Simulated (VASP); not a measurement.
# Cd3Pt (I4/mmm) in VASP: single point with r2SCAN

Aim: the single point of Cd3Pt with r2SCAN.

All numbers are computed with VASP 6.6.1; they aren't measurements. Logs are shortened: lines on timing, memory, paths and dates and some standing lists are left out, and cuts for length are marked.

### 1 The cell of the first run

Symmetry: I4/mmm, No. 139, tetragonal system. The conventional cell has a = 4.137 Å, b = 4.137 Å, c = 8.629 Å, α = 90.00°, β = 90.00°, γ = 90.00°. Within 3.9 Å of Cd (site symmetry -4m2) lie 8 Cd at 2.93 to 2.99 Å and 4 Pt at 2.99 Å. Within 3.9 Å of Cd (site symmetry 4/mmm) lie 4 Pt at 2.93 Å and 8 Cd at 2.99 Å. Pt (site symmetry 4/mmm) has 12 Cd at 2.93 to 2.99 Å within 3.9 Å.

### 2 Single point, r2SCAN

The input, POSCAR:

```
Cd3Pt
1.0
   -2.0685577424      2.0685577424      4.3143767393
    2.0685577424     -2.0685577424      4.3143767393
    2.0685577424      2.0685577424     -4.3143767393
Cd Pt
3 1
Direct
    0.7500000000      0.2500000000      0.5000000000
    0.2500000000      0.7500000000      0.5000000000
    0.5000000000      0.5000000000      0.0000000000
    0.0000000000      0.0000000000      0.0000000000
```

The input, INCAR.step1:

```
SYSTEM = Cd3Pt
  ALGO = Normal
  EDIFF = 1E-4
  ENCUT = 520
  GGA = PE
  ISMEAR = 0
  LASPH = .True.
  LCHARG = .False.
  LREAL = .False.
  LWAVE = .True.
  NBANDS = 31
  NELM = 80
  PREC = Accurate
  SIGMA = 0.1
```

The input, INCAR.step2:

```
SYSTEM = Cd3Pt
  ALGO = Normal
  EDIFF = 1E-7
  ENCUT = 520
  ISIF = 2
  ISMEAR = 0
  ISTART = 1
  LASPH = .True.
  LCHARG = .False.
  LMIXTAU = .True.
  LREAL = .False.
  LWAVE = .False.
  METAGGA = R2SCAN
  NBANDS = 31
  NELM = 80
  PREC = Accurate
  SIGMA = 0.1
```

The input, KPOINTS:

```
k-points
0
Gamma
  14 14 14
  0 0 0
```

Potentials or basis: VASP PAW PBE potentials, release 64 (Cd, Pt).

Started as:

```sh
$ cat potpaw_PBE.64/Cd/POTCAR potpaw_PBE.64/Pt/POTCAR > POTCAR
$ cp INCAR.step1 INCAR
$ mpirun -np 1 vasp_std > vasp.out
$ cp INCAR.step2 INCAR
$ mpirun -np 1 vasp_std > vasp.out
```

OUTCAR:

```text
SYSTEM = Cd3Pt
   EDIFF = 1E-7
   ENCUT = 520
   ISIF = 2
   ISMEAR = 0
   ISTART = 1
   LASPH = .True.
   LREAL = .False.
   METAGGA = R2SCAN
   NELM = 80
   PREC = Accurate

 ion  position               nearest neighbor table
   1  0.750  0.250  0.500-   2 2.93   2 2.93   2 2.93   2 2.93   4 2.99   3 2.99   4 2.99   4 2.99
                             3 2.99   3 2.99   4 2.99   3 2.99
   2  0.250  0.750  0.500-   1 2.93   1 2.93   1 2.93   1 2.93   4 2.99   3 2.99   4 2.99   3 2.99
                             4 2.99   4 2.99   3 2.99   3 2.99
   3  0.500  0.500  0.000-   4 2.93   4 2.93   4 2.93   4 2.93   2 2.99   1 2.99   2 2.99   1 2.99
                             2 2.99   2 2.99   1 2.99   1 2.99
   4  0.000  0.000  0.000-   3 2.93   3 2.93   3 2.93   3 2.93   2 2.99   1 2.99   2 2.99   2 2.99
                             1 2.99   1 2.99   2 2.99   1 2.99

  LATTYP: Found a body centered tetragonal cell.
 ALAT       =     4.1371154848
 C/A-ratio  =     2.0856931624

  Lattice vectors:

 A1 = (  -2.0685577424,   2.0685577424,   4.3143767393)
 A2 = (   2.0685577424,  -2.0685577424,   4.3143767393)
 A3 = (   2.0685577424,   2.0685577424,  -4.3143767393)

Analysis of symmetry for initial positions (statically):
=====================================================================
 Subroutine PRICEL returns:
 Original cell was already a primitive cell.

 Routine SETGRP: Setting up the symmetry group for a
 body centered tetragonal supercell.

 Subroutine GETGRP returns: Found 16 space group operations
 (whereof 16 operations were pure point group operations)
 out of a pool of 16 trial point group operations.

The static configuration has the point symmetry D_4h.

Analysis of symmetry for dynamics (positions and initial velocities):
=====================================================================
 Subroutine PRICEL returns:
 Original cell was already a primitive cell.

 Routine SETGRP: Setting up the symmetry group for a
 body centered tetragonal supercell.

 Subroutine GETGRP returns: Found 16 space group operations
 (whereof 16 operations were pure point group operations)
 out of a pool of 16 trial point group operations.

The dynamic configuration has the point symmetry D_4h.

 Subroutine INISYM returns: Found 16 space group operations
 (whereof 16 operations are pure point group operations),
 and found     1 'primitive' translations

----------------------------------------------------------------------------------------

                                     Primitive cell

  volume of cell :      73.8437

  direct lattice vectors                    reciprocal lattice vectors
    -2.068557742  2.068557742  4.314376739     0.000000000  0.241714306  0.115891595
     2.068557742 -2.068557742  4.314376739     0.241714306  0.000000000  0.115891595
     2.068557742  2.068557742 -4.314376739     0.241714306  0.241714306  0.000000000

  length of vectors
     5.212648935  5.212648935  5.212648935     0.268060940  0.268060940  0.341835650

  position of ions in fractional coordinates (direct lattice)
     0.750000000  0.250000000  0.500000000
     0.250000000  0.750000000  0.500000000
     0.500000000  0.500000000  0.000000000
     0.000000000  0.000000000  0.000000000

  ion indices of the primitive-cell ions
   primitive index   ion index
                 1           1
                 2           2
                 3           3
                 4           4

----------------------------------------------------------------------------------------

 KPOINTS: k-points

Automatic generation of k-mesh.
 Grid dimensions read from file:
 generate k-points for:   14   14   14

 Generating k-lattice:

  Cartesian coordinates                     Fractional coordinates (reciprocal lattice)
     0.000000000  0.017265308  0.008277971     0.071428571  0.000000000 -0.000000000
     0.017265308  0.000000000  0.008277971     0.000000000  0.071428571 -0.000000000
     0.017265308  0.017265308  0.000000000     0.000000000  0.000000000  0.071428571

  Length of vectors
     0.019147210  0.019147210  0.024416832

  Shift w.r.t. Gamma in fractional coordinates (k-lattice)
     0.000000000  0.000000000  0.000000000

 Subroutine IBZKPT returns following result:
 ===========================================

 Found    244 irreducible k-points:

 Following reciprocal coordinates:
            Coordinates               Weight
  0.000000  0.000000  0.000000      1.000000
  0.071429 -0.000000  0.000000      8.000000
  0.142857  0.000000  0.000000      8.000000
  0.214286 -0.000000  0.000000      8.000000
  0.285714  0.000000  0.000000      8.000000
  0.357143 -0.000000  0.000000      8.000000
[... 16 lines left out ...]
  0.214286  0.142857 -0.000000     16.000000
  0.285714  0.142857  0.000000     16.000000
 [... further k-points ...]
   k-points           NKPTS =    244   k-points in BZ     NKDIM =    244   number of bands    NBANDS=     31
   number of dos      NEDOS =    301   number of ions     NIONS =      4
   total plane-waves  NPLWV =  64000
   dimension x,y,z NGX =    40 NGY =   40 NGZ =   40
   dimension x,y,z NGXF=    80 NGYF=   80 NGZF=   80
   ions per type =               3   1
   NGX,Y,Z   is equivalent  to a cutoff of  12.76, 12.76, 12.76 a.u.
   NGXF,Y,Z  is equivalent  to a cutoff of  25.51, 25.51, 25.51 a.u.
 SYSTEM =  Cd3Pt
   PREC   = accura    normal or accurate (medium, high low for compatibility)
   ISTART =      1    job   : 0-new  1-cont  2-samecut
   ICHARG =      0    charge: 1-file 2-atom 10-const
   ISPIN  =      1    spin polarized calculation?
   LNONCOLLINEAR =      F non collinear calculations
   LSORBIT =      F    spin-orbit coupling
   LASPH  =      T    aspherical Exc in radial PAW
   ENCUT  =  520.0 eV  38.22 Ry    6.18 a.u.   9.69  9.69  9.69*2*pi/ulx,y,z
   NELM   =     80;   NELMIN=  2; NELMDL=  0     # of ELM steps
   EDIFF  = 0.1E-06   stopping-criterion for ELM
   LREAL  =      F    real-space projection
   EDIFFG = 0.1E-05   stopping-criterion for IOM
   NSW    =      0    number of steps for IOM
   IBRION =     -1    ionic relax: 0-MD 1-quasi-New 2-CG
   NFREE  =      0    steps in history (QN), initial steepest desc. (CG)
   ISIF   =      2    stress and relaxation
   ISYM   =      2    0-nonsym 1-usesym 2-fastsym
   POTIM  = 0.5000    time-step for ionic-motion
   TEBEG  =    0.0;   TEEND  =   0.0 temperature during run
   PSTRESS=    0.0 pullay stress
   NELECT =      46.0000    total number of electrons
   NUPDOWN=      -1.0000    fix difference up-down
   EMIN   =  10.00;   EMAX   =-10.00  energy-range for DOS
   EFERMI =   0.00;   METHOD = LEGACY
   ISMEAR =     0;   SIGMA  =   0.10  broadening in eV -4-tet -1-fermi 0-gaus
   EFERMI_NEDOS =   21; number of points for ismear=-14 and -15
   IALGO  =     38    algorithm
   IMIX   =      4    mixing-type and parameters
     AMIX     =   0.40;   BMIX     =  1.00
     AMIX_MAG =   1.60;   BMIX_MAG =  1.00
  volume/ion in A,a.u.               =      18.46       124.58
  Fermi-wavevector in a.u.,A,eV,Ry     =   1.398158  2.642136 26.597300  1.954846
  Thomas-Fermi vector in A             =   2.521344
   LORBIT       =      0    0 simple, 1 ext, 2 COOP (PROOUT), +10 PAW based schemes
   METAGGA = R2SCAN    functional components
   LHFCALC =     F    Hartree Fock is set to
   AEXX    =    0.0000 exact exchange contribution
   IVDW    =     0    specifies the selected vdW correction
   LEPSILON=     F    determine dielectric tensor
   LRPA    =     F    only Hartree local field effects (RPA)
 non-spin polarized calculation
 Gauss-broadening in eV      SIGMA  =   0.10
  energy-cutoff  :      520.00
  volume of cell :       73.84
 maximum number of plane-waves:      2017
   NGX = 19   NGY = 19   NGZ = 19

 number of electron      45.9999997 magnetization

 Free energy of the ion-electron system (eV)
  ---------------------------------------------------
  ext. energy  EPLUGINS =         0.00000000
  ---------------------------------------------------
  free energy    TOTEN  =      -112.75747237 eV

  energy without entropy =     -112.75197634  energy(sigma->0) =     -112.75472435

 E-fermi :   4.7980     XC(G=0): -12.8721

 val. band max:        4.7862707995   @ k =  -0.3571   0.1429   0.0000
 cond. band min:       4.8068019812   @ k =   0.2143   0.1429  -0.0000
 fundamental gap:      0.0205311817
 Fermi energy:         4.7980182930

 k-point     1 :       0.0000    0.0000    0.0000
  band No.  band energies     occupation
      1      -5.6053      2.00000
      2      -5.4693      2.00000
      3      -5.3317      2.00000
      4      -4.9441      2.00000
      5      -4.8589      2.00000
      6      -4.8589      2.00000
[... 23 lines left out ...]
     30      10.3044      0.00000
     31      12.4471      0.00000

 k-point     2 :       0.0714   -0.0000    0.0000
  band No.  band energies     occupation
      1      -5.5850      2.00000
      2      -5.4514      2.00000
      3      -5.3147      2.00000
      4      -4.9227      2.00000
      5      -4.9168      2.00000
      6      -4.8765      2.00000
[... 23 lines left out ...]
     30      11.0457      0.00000
     31      12.6920      0.00000

 k-point     3 :       0.1429    0.0000    0.0000
  band No.  band energies     occupation
      1      -5.5249      2.00000
      2      -5.4057      2.00000
      3      -5.2627      2.00000
      4      -4.9852      2.00000
      5      -4.9834      2.00000
      6      -4.7437      2.00000
[... 23 lines left out ...]
     30      12.3192      0.00000
     31      13.2421      0.00000

 k-point     4 :       0.2143   -0.0000    0.0000
  band No.  band energies     occupation
      1      -5.4275      2.00000
      2      -5.3503      2.00000
      3      -5.1762      2.00000
      4      -5.0451      2.00000
      5      -5.0102      2.00000
      6      -4.6961      2.00000
[... 635 lines left out ...]
     30      12.0861      0.00000
     31      13.9588      0.00000

 k-point    23 :       0.2143    0.1429   -0.0000
  band No.  band energies     occupation
      1      -5.4268      2.00000
      2      -5.3497      2.00000
      3      -5.1280      2.00000
      4      -5.0884      2.00000
      5      -5.0323      2.00000
      6      -4.7508      2.00000
[... 23 lines left out ...]
     30      13.1631      0.00000
     31      14.4269      0.00000

 k-point    24 :       0.2857    0.1429    0.0000
  band No.  band energies     occupation
      1      -5.3504      2.00000
      2      -5.3221      2.00000
      3      -5.1279      2.00000
      4      -5.0446      2.00000
      5      -4.9017      2.00000
      6      -4.7853      2.00000
[... 23 lines left out ...]
     30      14.4929      0.00000
     31      14.7512      0.00000

 [... further k-points ...]

------------------------ aborting loop because EDIFF is reached ----------------------------------------

  FORCE on cell =-STRESS in cart. coord.  units (eV):
  Direction    XX          YY          ZZ          XY          YZ          ZX
  --------------------------------------------------------------------------------------
  -------------------------------------------------------------------------------------
  Total        0.3835275      0.3835275      0.3935681      0.0000000      0.0000000     -0.0000000
  in kB        8.3213484      8.3213484      8.5391986      0.0000000      0.0000000     -0.0000000
  external PRESSURE =       8.3939651 kB  Pullay stress =       0.0000000 kB

 VOLUME and BASIS-vectors are now :
 -----------------------------------------------------------------------------
  energy-cutoff  :      520.00
  volume of cell :       73.84
      direct lattice vectors                 reciprocal lattice vectors
    -2.068557742  2.068557742  4.314376739     0.000000000  0.241714306  0.115891595
     2.068557742 -2.068557742  4.314376739     0.241714306  0.000000000  0.115891595
     2.068557742  2.068557742 -4.314376739     0.241714306  0.241714306  0.000000000

 POSITION                                       TOTAL-FORCE (eV/Angst)
 -----------------------------------------------------------------------------------
     -0.00000      2.06856      2.15719        -0.000000      0.000000     -0.000000
      2.06856     -0.00000      2.15719         0.000000      0.000000      0.000000
      0.00000      0.00000      4.31438         0.000000     -0.000000      0.000000
      0.00000      0.00000      0.00000         0.000000     -0.000000      0.000000
 -----------------------------------------------------------------------------------
    total drift:                               -0.000000     -0.000000      0.000000

  FREE ENERGIE OF THE ION-ELECTRON SYSTEM (eV)
  ---------------------------------------------------
  free  energy   TOTEN  =      -112.7574723679 eV

  energy  without entropy=     -112.7519763412  energy(sigma->0) =     -112.75472435
```

Wall time 30 min (1 thread of Intel Xeon Platinum 8488C (Sapphire Rapids), shared host); peak memory 0.62 GiB.

Results:

```
Free energy            : -112.7575 eV
Pressure               : 0.8 GPa
Band gap on the k mesh : zero (bands 23 and 24 overlap by 4.69 eV)
```

Levels at points of the mesh, in eV from the Fermi level:
```
           k point  band 21  band 22  band 23  band 24  band 25  band 26
(0.00, 0.00, 0.00)    -2.13    -0.69     3.32     3.78     3.78     3.99
(0.50, 0.00, 0.00)    -2.59    -2.25    -0.64     0.91     4.69     5.39
(0.50, 0.50, 0.00)    -2.37    -2.24    -1.79    -1.37     1.27     1.58
(0.50, 0.50, 0.50)    -2.40    -2.18    -0.03    -0.03     3.99     4.77
```

Caveat: the PAW data sets were made with another functional, which shifts forces and pressure a little; spin-orbit coupling is left out, which moves the levels of the heavy elements.

The gap in the log of VASP goes by the Fermi energy; the results here count the filled bands.